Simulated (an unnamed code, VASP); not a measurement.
## Cross-check of Te2Pd (Merenskyite) between VASP and the unnamed code

Aim: how closely do two programs agree when they are given the same cell, functional and k mesh? The cell is taken from a series of runs on this material, whose earlier steps may have relaxed, scaled, displaced or heated it; both programs get it as it stands.

Program: the unnamed code. Level of theory: plane waves, with VASP 6.6.1 beside it; PBEsol. Results are calculated unless marked as measured.

### 1. Set-up

Symmetry: P-3m1, No. 164, trigonal system. The conventional cell has a = 4.039 Å, b = 4.039 Å, c = 5.069 Å, α = 90.00°, β = 90.00°, γ = 120.00°. Nearest to Te lie 3 Pd at 2.70 Å. Pd has 6 Te at 2.70 Å nearest. Farther neighbours and most contacts between anions are not listed.

### 2. VASP: zone-centre phonons, PBEsol

Second derivatives magnify differences that forces hide, and they need a tight electronic threshold.

Lines of VASP's logs that name or quote its potential files are left out.

Input file INCAR:

```
SYSTEM = Te2Pd
PREC = Accurate
ENCUT = 500
EDIFF = 1E-08
NELM = 120
ISMEAR = 1
SIGMA = 0.2
LREAL = .FALSE.
ALGO = Normal
GGA = PS
NBANDS = 17
LASPH = .TRUE.
LORBIT = 11
LWAVE = .FALSE.
LCHARG = .FALSE.
ISIF = 2
IBRION = 8
GGA_COMPAT = .FALSE.
KPAR = 2
```

Input file POSCAR:

```
Te2Pd
1.0
    4.0390861248      0.0000000000      0.0000000000
   -2.0195430624      3.4979511921      0.0000000000
    0.0000000000      0.0000000000      5.0691118518
Te Pd
2 1
Direct
    0.3333333333      0.6666666667      0.2673573249
    0.6666666667      0.3333333333      0.7326426751
    0.0000000000      0.0000000000      0.0000000000
```

Input file KPOINTS:

```
Automatic mesh
0
Gamma
16 16 10
0 0 0
```

The projector-augmented-wave data sets are Te and Pd (PBE family, release 64).

The run is started by

```bash
$ mpirun -np 2 vasp_std
```

Numbers of over 12 decimals in the logs are rounded to 6 here.

The log of the run:

```text
[banner, memory and clock lines left out]
running    2 mpi-ranks, on    1 nodes
 distrk:  each k-point on    1 cores,    2 groups
 distr:  one band on    1 cores,    1 groups

 POSCAR found type information on POSCAR TePd
 POSCAR found :  2 types and       3 ions
|                                                                             |
|               ----> ADVICE to this user running VASP <----                  |
|                                                                             |
|     You enforced a specific xc type in the INCAR file but a different       |
|     [... a line on the potential file left out ...]
|     I HOPE YOU KNOW WHAT YOU ARE DOING!                                     |
|                                                                             |

 LDA part: xc-table for (Slater+PW92), standard interpolation
 POSCAR, INCAR and KPOINTS ok, starting setup
 FFT: planning ... GRIDC
 FFT: planning ... GRID_SOFT
 FFT: planning ... GRID
 WAVECAR not read
 entering main loop
       N       E                     dE             d eps       ncg     rms          rms(c)
DAV:   1     0.103058053110E+03    0.10306E+03   -0.90424E+03  8976   0.107E+03
DAV:   2    -0.101037404061E+02   -0.11316E+03   -0.10999E+03 10905   0.208E+02
DAV:   3    -0.143721006681E+02   -0.42684E+01   -0.42242E+01 10793   0.412E+01
DAV:   4    -0.144301699542E+02   -0.58069E-01   -0.58042E-01 11724   0.510E+00
DAV:   5    -0.144314043012E+02   -0.12343E-02   -0.12343E-02 11426   0.672E-01    0.121E+01
DAV:   6    -0.142653017514E+02    0.16610E+00   -0.18575E+00  9367   0.135E+01    0.763E+00
DAV:   7    -0.141681638736E+02    0.97138E-01   -0.68209E-01  9252   0.963E+00    0.383E+00
DAV:   8    -0.141287442673E+02    0.39420E-01   -0.13629E-01  9805   0.360E+00    0.918E-01
DAV:   9    -0.141282580876E+02    0.48618E-03   -0.56790E-03 10522   0.565E-01    0.556E-01
DAV:  10    -0.141279625310E+02    0.29556E-03   -0.16733E-03  9722   0.272E-01    0.923E-02
DAV:  11    -0.141279250524E+02    0.37479E-04   -0.24886E-04  9703   0.106E-01    0.299E-02
DAV:  12    -0.141279252046E+02   -0.15219E-06   -0.15574E-05 11589   0.272E-02    0.192E-02
DAV:  13    -0.141279248117E+02    0.39281E-06   -0.43651E-06 10092   0.165E-02    0.856E-03
DAV:  14    -0.141279244496E+02    0.36219E-06   -0.10868E-06  9656   0.106E-02    0.310E-03
DAV:  15    -0.141279244322E+02    0.17324E-07   -0.76402E-08 10692   0.195E-03    0.134E-03
DAV:  16    -0.141279244509E+02   -0.18701E-07   -0.22117E-09  4959   0.466E-04    0.614E-04
DAV:  17    -0.141279244661E+02   -0.15149E-07   -0.21594E-09  4816   0.386E-04    0.403E-05
DAV:  18    -0.141279244657E+02    0.33560E-09   -0.22743E-10  4722   0.972E-05
   1 F= -.14127924E+02 E0= -.14127924E+02  d E =-.284599E-05
 Linear response reoptimize wavefunctions to high precision
DAV:   1    -0.141279244653E+02    0.48067E-09   -0.40660E-11  4864   0.545E-05
DAV:   2    -0.141279244652E+02    0.29104E-10   -0.58225E-12  4690   0.182E-05
 Linear response DOF=           4
 Linear response progress:
  Degree of freedom:   1/  4
       N       E                     dE             d eps       ncg     rms          rms(c)
RMM:   1    -0.437920170051E-01   -0.43792E-01    0.33742E-02107408   0.106E+00
RMM:   2    -0.429630387712E-01    0.82898E-03   -0.14750E-03 68215   0.228E-01    0.796E-02
RMM:   3    -0.428802793692E-01    0.82759E-04   -0.51011E-05 71927   0.466E-02    0.529E-02
RMM:   4    -0.428146622025E-01    0.65617E-04   -0.16865E-05 74802   0.245E-02    0.802E-03
RMM:   5    -0.428184920019E-01   -0.38298E-05   -0.40052E-07 75953   0.463E-03    0.459E-03
RMM:   6    -0.428220073851E-01   -0.35154E-05   -0.10908E-07 76490   0.181E-03    0.126E-03
RMM:   7    -0.428219390005E-01    0.68385E-07    0.38760E-08 78005   0.375E-04    0.549E-04
RMM:   8    -0.428217578177E-01    0.18118E-06    0.64131E-08 77785   0.151E-04    0.905E-05
RMM:   9    -0.428217105972E-01    0.47221E-07   -0.91175E-09 78607   0.666E-05    0.417E-05
RMM:  10    -0.428216733679E-01    0.37229E-07   -0.74089E-09 78009   0.413E-05    0.884E-06
RMM:  11    -0.428216822237E-01   -0.88558E-08   -0.24394E-08 80984   0.266E-05    0.222E-06
 first order change of Fermi-energy  -0.37008E-05
 force on displaced ion       1 direction 1 :  -3.781  -0.005  -0.000
 Linear response progress:
  Degree of freedom:   2/  4
       N       E                     dE             d eps       ncg     rms          rms(c)
RMM:   1    -0.545531834036E-01   -0.54553E-01    0.37632E-02 21660   0.106E+00
RMM:   2    -0.527153713829E-01    0.18378E-02   -0.16406E-03 14014   0.239E-01    0.125E-01
RMM:   3    -0.526342067753E-01    0.81165E-04   -0.23994E-04 14948   0.100E-01    0.881E-02
RMM:   4    -0.525531659926E-01    0.81041E-04   -0.83075E-05 14896   0.571E-02    0.581E-02
RMM:   5    -0.524878075194E-01    0.65358E-04   -0.16405E-05 15228   0.252E-02    0.853E-03
RMM:   6    -0.524928092688E-01   -0.50017E-05   -0.12642E-07 15554   0.361E-03    0.568E-03
RMM:   7    -0.524952063975E-01   -0.23971E-05   -0.28061E-08 15463   0.211E-03    0.927E-04
RMM:   8    -0.524941205572E-01    0.10858E-05   -0.24111E-08 15755   0.734E-04    0.513E-04
RMM:   9    -0.524936663123E-01    0.45424E-06   -0.28637E-08 16064   0.169E-04    0.833E-05
RMM:  10    -0.524937088948E-01   -0.42582E-07   -0.63238E-08 16258   0.602E-05    0.415E-05
RMM:  11    -0.524936834762E-01    0.25419E-07   -0.30116E-08 15856   0.424E-05    0.113E-05
RMM:  12    -0.524936877003E-01   -0.42242E-08   -0.19674E-08 16788   0.266E-05    0.688E-06
 first order change of Fermi-energy  -0.54981E+00
 force on displaced ion       1 direction 3 :   0.000   0.000  -6.269
 Linear response progress:
  Degree of freedom:   3/  4
       N       E                     dE             d eps       ncg     rms          rms(c)
RMM:   1    -0.260936640093E+00   -0.26094E+00   -0.26881E-01 39032   0.338E+00
RMM:   2    -0.256645529352E+00    0.42911E-02   -0.61657E-03 35206   0.495E-01    0.149E-01
RMM:   3    -0.256862686411E+00   -0.21716E-03   -0.16299E-04 37879   0.910E-02    0.912E-02
RMM:   4    -0.257456551218E+00   -0.59386E-03   -0.30268E-04 38852   0.100E-01    0.142E-02
RMM:   5    -0.257376592736E+00    0.79958E-04   -0.93367E-06 39657   0.206E-02    0.772E-03
RMM:   6    -0.257358386782E+00    0.18206E-04   -0.23917E-06 39552   0.872E-03    0.135E-03
RMM:   7    -0.257350076073E+00    0.83107E-05   -0.17012E-07 40149   0.330E-03    0.118E-03
RMM:   8    -0.257341487391E+00    0.85887E-05   -0.29743E-08 40784   0.993E-04    0.534E-04
RMM:   9    -0.257335659855E+00    0.58275E-05   -0.97915E-08 40094   0.111E-03    0.107E-04
RMM:  10    -0.257335821166E+00   -0.16131E-06   -0.33286E-08 41256   0.293E-04    0.343E-05
RMM:  11    -0.257335927657E+00   -0.10649E-06   -0.34075E-08 42237   0.885E-05    0.170E-05
RMM:  12    -0.257335983003E+00   -0.55346E-07   -0.18485E-08 41307   0.673E-05    0.227E-06
RMM:  13    -0.257336014332E+00   -0.31329E-07   -0.21491E-08 41774   0.500E-05    0.631E-07
RMM:  14    -0.257336008214E+00    0.61177E-08   -0.14223E-08 37170   0.440E-05    0.542E-07
 first order change of Fermi-energy  -0.25645E-04
 force on displaced ion       3 direction 1 :  -9.389   0.000   0.000
 Linear response progress:
  Degree of freedom:   4/  4
       N       E                     dE             d eps       ncg     rms          rms(c)
RMM:   1    -0.268230701265E+00   -0.26823E+00   -0.27216E-01 15230   0.337E+00
RMM:   2    -0.263808560962E+00    0.44221E-02   -0.61994E-03 13493   0.516E-01    0.159E-01
RMM:   3    -0.263911470128E+00   -0.10291E-03   -0.22005E-04 14531   0.103E-01    0.940E-02
RMM:   4    -0.264346925835E+00   -0.43546E-03   -0.37849E-04 14770   0.106E-01    0.171E-02
RMM:   5    -0.264255741109E+00    0.91185E-04   -0.27894E-05 14709   0.318E-02    0.823E-03
RMM:   6    -0.264268224748E+00   -0.12484E-04   -0.81812E-07 15348   0.634E-03    0.218E-03
RMM:   7    -0.264261841700E+00    0.63830E-05   -0.22386E-07 15334   0.285E-03    0.153E-03
RMM:   8    -0.264250249055E+00    0.11593E-04   -0.67644E-08 15450   0.106E-03    0.684E-04
RMM:   9    -0.264240311234E+00    0.99378E-05   -0.24920E-08 15323   0.758E-04    0.841E-05
RMM:  10    -0.264240925367E+00   -0.61413E-06   -0.91406E-09 15603   0.232E-04    0.412E-05
RMM:  11    -0.264240366067E+00    0.55930E-06   -0.54094E-08 15787   0.887E-05    0.648E-06
RMM:  12    -0.264240307670E+00    0.58397E-07   -0.11198E-08 16383   0.570E-05    0.790E-06
RMM:  13    -0.264240366230E+00   -0.58560E-07   -0.11424E-08 15652   0.474E-05    0.215E-06
RMM:  14    -0.264240383964E+00   -0.17734E-07   -0.13329E-08 14722   0.418E-05    0.736E-07
RMM:  15    -0.264240387044E+00   -0.30799E-08   -0.98905E-09 11167   0.400E-05    0.172E-07
 first order change of Fermi-energy  -0.32805E-03
 force on displaced ion       3 direction 3 :   0.000  -0.000  -8.152
 Linear response finished
```

Parts of OUTCAR (step 2):

```text
ion  position               nearest neighbor table
   1  0.333  0.667  0.267-   3 2.70   3 2.70   3 2.70   2 3.32   2 3.32   2 3.32   2 3.58   2 3.58
                             2 3.58
   2  0.667  0.333  0.733-   3 2.70   3 2.70   3 2.70   1 3.32   1 3.32   1 3.32   1 3.58   1 3.58
                             1 3.58
   3  0.000  0.000  0.000-   1 2.70   2 2.70   1 2.70   2 2.70   2 2.70   1 2.70

  LATTYP: Found a hexagonal cell.
 ALAT       =     4.0390861248
 C/A-ratio  =     1.2550145491

 Subroutine GETGRP returns: Found 12 space group operations
 (whereof 12 operations were pure point group operations)

The static configuration has the point symmetry D_3d.

 Found    264 irreducible k-points:

   k-points           NKPTS =    264   k-points in BZ     NKDIM =    264   number of bands    NBANDS=     17

   dimension x,y,z NGX =    30 NGY =   30 NGZ =   40
   dimension x,y,z NGXF=    60 NGYF=   60 NGZF=   80

   ENCUT  =  500.0 eV  36.75 Ry    6.06 a.u.   7.36  7.36  9.24*2*pi/ulx,y,z

   NELECT =      22.0000    total number of electrons

 k-points in reciprocal lattice and weights: Automatic mesh
   0.00000000  0.00000000  0.00000000       0.000
   0.06250000  0.00000000  0.00000000       0.002
   0.12500000  0.00000000  0.00000000       0.002
   0.18750000  0.00000000  0.00000000       0.002
   0.25000000  0.00000000  0.00000000       0.002
   0.31250000  0.00000000  0.00000000       0.002
   0.37500000  0.00000000  0.00000000       0.002
   0.43750000  0.00000000  0.00000000       0.002
   0.50000000  0.00000000  0.00000000       0.001
[...]
0.37500000  0.25000000  0.50000000       0.002
   0.31250000  0.31250000  0.50000000       0.002

 average (electrostatic) potential at core
       1 -86.3978       2 -86.3978       3 -72.7946

  Total       -0.0130996     -0.0130996     -0.0154231      0.0000000      0.0000000      0.0000000
  in kB       -0.2930493     -0.2930493     -0.3450277      0.0000000      0.0000000      0.0000000
  external PRESSURE =      -0.3103755 kB  Pullay stress =       0.0000000 kB

  energy-cutoff  :      500.00
  volume of cell :       71.62
      direct lattice vectors                 reciprocal lattice vectors
     4.039086125  0.000000000  0.000000000     0.247580757  0.142940817  0.000000000
    -2.019543062  3.497951192  0.000000000     0.000000000  0.285881633  0.000000000
     0.000000000  0.000000000  5.069111852     0.000000000  0.000000000  0.197273217

 POSITION                                       TOTAL-FORCE (eV/Angst)
 -----------------------------------------------------------------------------------
     -0.00000      2.33197      1.35526        -0.000000     -0.000000      0.005528
      2.01954      1.16598      3.71385         0.000000      0.000000     -0.005528
      0.00000      0.00000      0.00000         0.000000      0.000000      0.000000
 -----------------------------------------------------------------------------------
    total drift:                                0.000000     -0.000000      0.000000

 Eigenvectors and eigenvalues of the dynamical matrix
 ----------------------------------------------------

   1 f  =    5.526804 THz    34.725935 2PiTHz  184.354344 cm-1    22.857015 meV
             X         Y         Z           dx          dy          dz
     -0.000000  2.331967  1.355264     0.383476    0.000000    0.000000
      2.019543  1.165984  3.713848     0.383476   -0.000000   -0.000000
      0.000000  0.000000  0.000000    -0.840174    0.000000   -0.000000

   2 f  =    5.526804 THz    34.725935 2PiTHz  184.354344 cm-1    22.857015 meV
             X         Y         Z           dx          dy          dz
     -0.000000  2.331967  1.355264    -0.000000   -0.383476   -0.000000
      2.019543  1.165984  3.713848    -0.000000   -0.383476   -0.000000
      0.000000  0.000000  0.000000     0.000000    0.840174    0.000000

   3 f  =    5.150293 THz    32.360246 2PiTHz  171.795285 cm-1    21.299891 meV
             X         Y         Z           dx          dy          dz
     -0.000000  2.331967  1.355264     0.000000    0.000000   -0.383527
      2.019543  1.165984  3.713848     0.000000    0.000000   -0.383527
      0.000000  0.000000  0.000000    -0.000000   -0.000000    0.840127

   4 f  =    4.026403 THz    25.298636 2PiTHz  134.306345 cm-1    16.651857 meV
             X         Y         Z           dx          dy          dz
     -0.000000  2.331967  1.355264    -0.000000   -0.000000    0.707107
      2.019543  1.165984  3.713848    -0.000000   -0.000000   -0.707107
      0.000000  0.000000  0.000000     0.000000   -0.000000    0.000000

   5 f  =    2.345094 THz    14.734661 2PiTHz   78.223922 cm-1     9.698526 meV
             X         Y         Z           dx          dy          dz
     -0.000000  2.331967  1.355264    -0.707107   -0.000002   -0.000000
      2.019543  1.165984  3.713848     0.707107    0.000002    0.000000
      0.000000  0.000000  0.000000     0.000000    0.000000    0.000000

   6 f  =    2.345094 THz    14.734661 2PiTHz   78.223922 cm-1     9.698526 meV
             X         Y         Z           dx          dy          dz
     -0.000000  2.331967  1.355264    -0.000002    0.707107   -0.000000
      2.019543  1.165984  3.713848     0.000002   -0.707107    0.000000
      0.000000  0.000000  0.000000    -0.000000    0.000000    0.000000

   7 f/i=    0.000569 THz     0.003574 2PiTHz    0.018975 cm-1     0.002353 meV
             X         Y         Z           dx          dy          dz
     -0.000000  2.331967  1.355264     0.000000   -0.000000    0.594060
      2.019543  1.165984  3.713848     0.000000   -0.000000    0.594060
      0.000000  0.000000  0.000000    -0.000000   -0.000000    0.542389

   8 f/i=    0.001090 THz     0.006848 2PiTHz    0.036356 cm-1     0.004508 meV
             X         Y         Z           dx          dy          dz
     -0.000000  2.331967  1.355264     0.318068   -0.501776   -0.000000
      2.019543  1.165984  3.713848     0.318068   -0.501776   -0.000000
      0.000000  0.000000  0.000000     0.290347   -0.458045   -0.000000

   9 f/i=    0.001090 THz     0.006848 2PiTHz    0.036356 cm-1     0.004508 meV
             X         Y         Z           dx          dy          dz
     -0.000000  2.331967  1.355264     0.501776    0.318068    0.000000
      2.019543  1.165984  3.713848     0.501776    0.318068    0.000000
      0.000000  0.000000  0.000000     0.458045    0.290347    0.000000

 ELASTIC MODULI CONTR FROM IONIC RELAXATION (kBar)
 Direction    XX          YY          ZZ          XY          YZ          ZX
 --------------------------------------------------------------------------------
 XX        -372.2179   -133.9660   -235.6621      0.0000    205.8783     -0.0000
 YY        -133.9660   -372.2179   -235.6621      0.0000   -205.8783     -0.0000
 ZZ        -235.6621   -235.6621   -219.4326      0.0000      0.0000     -0.0000
 XY           0.0000      0.0000      0.0000   -119.1260     -0.0000    153.7921
 YZ         205.8783   -205.8783      0.0000     -0.0000   -355.8072      0.0000
 ZX          -0.0000     -0.0000     -0.0000    153.7921      0.0000   -198.5462
 --------------------------------------------------------------------------------
```

(Part 1 of 2 ends here.)

[Lines on the potential files, build, host, timing and source positions are cut from VASP's logs without a mark.]

[Logs are printed without paths, hosts, clocks, repeated set-up lines and the standing remarks that a program may print on its own settings, such as how far it seeks lower states.]

[Hosts, paths, dates, database ids (printed as entryN), source tags and the programs' standing remarks are cut or masked in the printed files.]

[VASP runs that did not converge can be left out without a line of their own.]
